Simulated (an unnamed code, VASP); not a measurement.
# Cross-check of Sn between VASP and the unnamed code

Aim: how closely do two programs agree when they are given the same cell, functional and k mesh? Of the first pair: The structure shown is the start of the unnamed-code relaxation below; VASP solves that cell, so the two are compared at the walk's first step.

Calculated with the unnamed code; plane waves, with VASP 6.6.1 beside it; r2SCAN.

## 1. The starting structure

Symmetry: R-3m, No. 166, trigonal system. The conventional cell has a = 4.551 Å, b = 4.551 Å, c = 11.430 Å, α = 90.00°, β = 90.00°, γ = 120.00°. Sn has 4 Sn at 2.80 to 2.84 Å nearest.

## 2. The unnamed code: relaxation, r2SCAN

The unnamed code runs on its PAW soft_1 files.

The two programs are compared at the cell with which this relaxation starts, whose forces are those of its first step.

Contents of input.yaml:

```yaml
crystal:
  lattice:
    - [0.0541479239, 3.2724031269, 3.2724031269]
    - [3.2724031269, 0.0541479239, 3.2724031269]
    - [3.2724031269, 3.2724031269, 0.0541479239]
  atoms:
    - { symbol: Sn, position: [0.5007250502, 0.5007250502, 0.5007250502] }
    - { symbol: Sn, position: [0.7492749498, 0.7492749498, 0.7492749498] }
  conventional_axes: [[-1, 1, 0], [0, -1, 1], [1, 1, 1]]
kpoints:
  mp_grid: { grid: [12, 12, 12], shift: [0.5, 0.5, 0.5] }
hamiltonian:
  xc: r2scan
  pseudopotentials: { kind: paw, paw: { folder: soft_1 } }
scf:
  occupations: { method: gaussian, width: 0.015 }
output:
  forces: true
  stress: true
  eigenvalues: true
relax:
  adjacent_minimum: "off"
  f_tol: 0.001
  max_steps: 60
  cell: { stress_tol: 0.01, fix: [a, b, angles] }
```

Launch:

```sh
$ dft run input.yaml --threads 4 --pin off --max-ram 10240MiB --backend cpu --events-out ev --progress --plain --runs-dir out
```

Numbers of over 12 decimals in the logs are rounded to 6 here.

What it wrote:

```text
Engine: dft, aarch64-unknown-linux-gnu
Pseudopotentials: kind: paw
Pseudopotential: Sn, paw, valence charge 14, recommended cutoff 500 eV (meta_gga), soft_1/Sn.paw
Functional definition: r2SCAN
  parameter k0 = 0.174
  parameter k1 = 0.065
  parameter a1 = 4.9479
  exchange = r2scan_x(k0 = k0, k1 = k1, a1 = a1)
  correlation = r2scan_c
Crystal: 2 atoms, lattice volume = 68.346 Å³
Basis set: ecut = 500 eV, 1759 PW (Γ), exchange–correlation on 144×144×144 points (64 copies of the dense FFT grid, shifted against one another)
Bands: 18, of which v1, the nominal top of the filled ones, is band 14 counted from 1 (13 counted from 0)
Symmetry: 12 space group operations
Space group: R-3m (ITA 166), of the structure as read, at distance tolerance 4.1e-5 Å
k-points: 182 of 1728
Non-local potential: Sn, projectors of the file, l = 0: 2, l = 1: 2, l = 2: 2, l = 3: 1
PAW form: soft (Blöchl's): semilocal exchange-correlation on the pseudo side does not see the compensation charge
PAW frozen core: Sn, regenerated for the run's functional (the file was generated under x = pbe(κ = 0.804, μ = 0.219515), c = pbe(β = 0.066725))
PAW one-centre angular grid: Sn, 590 points (default); XC on 160 Gauss nodes
Initial density: superposition of atomic densities (chi_scale 0.1, normalization cell)
Initial wavefunctions: pseudopotential atomic-orbital guess
Functional: x = r2scan, c = r2scan; τ floored in thin density (d = 2e-4 eV/Å³)
iter 1 solved again at ethr=1.18e-3 eV; its pass at ethr=3.10e-3 eV (dr2=3.31e-1 eV) is discarded
SCF iter   1: F=—  HF=-12077.317992 eV  |F-HF|=—  |Δ(HF+E_count)|=         —  Δρ=2.23e-2  dr2=3.33e-1  dr2_τ=4.70e-3  ethr=1.18e-3  ⟨swp⟩=1.0  Hψ=22824  notcnv=0
preconditioner: auto → none  [insulator: Δε(μ)=0.219 eV  Ē_g=20.942 eV  σ=0.015 eV  W_gap=1.00  n_scr=14 (ndim 8)  ℏωp=23.8 eV  f_vac=0.005  D(μ)=0.00/eV (n_scr^D=0)  ε∞_Penn≈2.3]
SCF iter   2: F=—  HF=-12077.372303 eV  |F-HF|=—  |Δ(HF+E_count)|=   5.43e-2  Δρ=1.15e-2  dr2=7.49e-2  dr2_τ=8.31e-4  ethr=1.18e-3  ⟨swp⟩=2.0  Hψ=4004  notcnv=0
SCF iter   3: F=—  HF=-12077.390766 eV  |F-HF|=—  |Δ(HF+E_count)|=   1.85e-2  Δρ=9.64e-4  dr2=3.18e-4  dr2_τ=2.78e-5  ethr=2.68e-4  ⟨swp⟩=3.0  Hψ=6544  notcnv=0
SCF iter   4: F=—  HF=-12077.390912 eV  |F-HF|=—  |Δ(HF+E_count)|=   1.46e-4  Δρ=2.90e-4  dr2=5.70e-5  dr2_τ=3.30e-6  ethr=1.14e-6  ⟨swp⟩=2.0  Hψ=6552  notcnv=0
SCF iter   5: F=—  HF=-12077.390903 eV  |F-HF|=—  |Δ(HF+E_count)|=   9.42e-6  Δρ=6.56e-5  dr2=1.18e-6  dr2_τ=3.28e-8  ethr=2.03e-7  ⟨swp⟩=2.0  Hψ=5820  notcnv=0
SCF iter   6: F=-12077.390904 eV  HF=-12077.390904 eV  |F-HF|=1.12e-9  |Δ(HF+E_count)|=   1.18e-6  Δρ=6.69e-6  dr2=1.94e-8  dr2_τ=6.24e-10  ethr=3.57e-10  ⟨swp⟩=7.7  Hψ=16631  notcnv=0
SCF 1 converged in 6 iterations: F = -12077.390904 eV  dr2 = 1.94e-8
  greatest PAW one-centre occupation: 0.989 electrons in one spin orbital (limit 2), on the Sn atom at site 1 (counted from 0), in its partial waves of l = 2
relax step   1: F+E_penalty+E_count = -12077.39090417 eV  Δ(F+E_penalty+E_count) = +0.000e0 eV  max|allowed force component| = 6.207e-2 eV/Å  Δτ_max = 0.0000 Å  P = +1.690 GPa  Ω = 68.346 Å³  fix = [a, b, alpha, beta, gamma]  reactions: a +2.429, b +2.429 GPa  (6 SCF iters, dr2 threshold 1.00e-7 eV, accepted)
[...]
relax step   3: F+E_penalty+E_count = -12077.39209303 eV  Δ(F+E_penalty+E_count) = -1.189e-3 eV  max|allowed force component| = 1.504e-3 eV/Å  Δτ_max = 0.0085 Å  P = +1.468 GPa  Ω = 68.622 Å³  energy of the carried Pulay correction = -7.257e-6 eV  fix = [a, b, alpha, beta, gamma]  reactions: a +2.156, b +2.156 GPa  (9 SCF iters, accepted)
[...]
relax step   4: F+E_penalty+E_count = -12077.39206539 eV  Δ(F+E_penalty+E_count) = +2.764e-5 eV  max|allowed force component| = 1.601e-3 eV/Å  Δτ_max = 0.0013 Å  P = +1.345 GPa  Ω = 68.792 Å³  energy of the carried Pulay correction = -1.172e-5 eV  fix = [a, b, alpha, beta, gamma]  (5 SCF iters, dr2 threshold 2.04e-8 eV, rejected (line search))
[...]
relax step   5: F+E_penalty+E_count = -12077.39211256 eV  Δ(F+E_penalty+E_count) = -1.953e-5 eV  max|allowed force component| = 8.830e-5 eV/Å  Δτ_max = 0.0007 Å  P = +1.417 GPa  Ω = 68.692 Å³  energy of the carried Pulay correction = -9.085e-6 eV  fix = [a, b, alpha, beta, gamma]  reactions: a +2.126, b +2.126 GPa  (7 SCF iters, accepted)
[...]
relax step   6: F+E_penalty+E_count = -12077.39212114 eV  Δ(F+E_penalty+E_count) = -8.573e-6 eV  max|allowed force component| = 9.152e-5 eV/Å  Δτ_max = 0.0000 Å  P = +1.417 GPa  Ω = 68.692 Å³  fix = [a, b, alpha, beta, gamma]  reactions: a +2.126, b +2.126 GPa  stress off target by 1.01e-3 GPa on what of the cell is left free  SCF on the basis re-selected at this cell (its energy is not comparable with the rows above)  (5 SCF iters)
basis re-selected at this cell: Δ(F+E_penalty+E_count) = -8.573e-6 eV, ΔP = -0.000 GPa vs the last step (what re-selecting the basis moved, of the pressure what is left beyond the Pulay correction that the steps carried, after the strain that the cell walked since its last selection, with what the two solves' SCF thresholds leave and, on support functions, any second-order correction that the steps lacked; it is no m [...]
SCF converged after 5 iterations
Free energy (F): -12077.392121 eV
Harris-Foulkes:  -12077.392121 eV  (|F-HF|=0.00e0)
Internal energy: -12077.392121 eV  (E = F + TS)
E sigma→0 (E₀):  -12077.392121 eV
Fermi energy:    7.898776 eV
--- Per-component energies (eV) ---
  E_band       = -266.834764
  E_kinetic    = 334.929356
  E_local      = -2624.425618  (includes V_loc(G=0)·N_el)
  E_nonlocal   = 289.221607
  E_hartree    = 1280.567210
  E_xc         = -229.616833
  E_vxc        = -169.096816  (∫ρ·V_xc dr)
  E_paw        = -8790.784131  (= ΣΔE_a)
  E_vpaw       = -669.683634  (= ΣTr[D̂ρ^β])
  E_aug_tail   = 0.000192  (compensation charges beyond the density's cutoff)
  E_vtau       = 11.085689  (kinetic-family band-sum trace: ∫τ·v_τ [+ j·A + Jᵃ·Aᵃ] dr)
  E_ewald      = -2338.754546
  E_core_change = 1.470642  (= ΣΔE_core)
  E_smearing   = -0.000000  (= −TS)
  E_closure    = -0.000000  (closes the sum)
  Σ components = -12077.392121   (vs F -12077.392121, Δ=0.00e0)
--- Forces (eV/Å), atoms counted from 1 ---
  atom   1  Sn     0.00009152     0.00009152     0.00009152
  atom   2  Sn    -0.00009152    -0.00009152    -0.00009152
  max |Σ_I F_I| component: 1.39e-17 eV/Å
--- Stress (GPa, compression-positive) ---
        1.416833      -0.708920      -0.708920
       -0.708920       1.416833      -0.708920
       -0.708920      -0.708920       1.416833
  P = ⅓ Tr σ = 1.4168 GPa (14.168 kbar)
--- Band table (eV; the first three rows and the last of 182) ---
  k-point 0: bands = [... 10 lower, -3.3241, 6.7735, 7.8074, 7.8074, 8.0491, 9.9431, 10.0896, 10.0896]
  k-point 1: bands = [... 10 lower, -3.2298, 5.9035, 7.2342, 7.7221, 8.5986, 10.1951, 10.2400, 10.5836]
  k-point 2: bands = [... 10 lower, -2.9956, 4.6553, 6.7819, 7.4146, 8.5861, 10.5534, 10.7420, 11.5558]
  k-point 181: bands = [... 10 lower, -1.6814, 1.1502, 5.9896, 6.5291, 8.7738, 11.1301, 11.4374, 14.0997]
--- Relaxed structure (5 steps of the walk, 3 accepted, 1 SCFs on fresh bases) ---
  F+E_penalty+E_count = -12077.39212114 eV   max|allowed force component| = 9.152e-5 eV/Å   (the final SCF, on the basis selected at the relaxed cell)
  cell:  # Å, volume = 68.6917 Å³
    - [0.065260, 3.283515, 3.283515]
    - [3.283515, 0.065260, 3.283515]
    - [3.283515, 3.283515, 0.065260]
  atoms:
    - { symbol: Sn, position: [0.501525, 0.501525, 0.501525] }
    - { symbol: Sn, position: [0.748475, 0.748475, 0.748475] }
```

Elapsed: 91 s, on 4 threads of Arm Neoverse N1, shared host; peak memory 0.74 GiB.

(Part 1 of 5 ends here.)

[Lines on the potential files, build, host, timing and source positions are cut from VASP's logs without a mark.]

[Logs are printed without paths, hosts, clocks, repeated set-up lines and the standing remarks that a program may print on its own settings, such as how far it seeks lower states.]

[Hosts, paths, dates, database ids (printed as entryN), source tags and the programs' standing remarks are cut or masked in the printed files.]

[VASP runs that did not converge can be left out without a line of their own.]
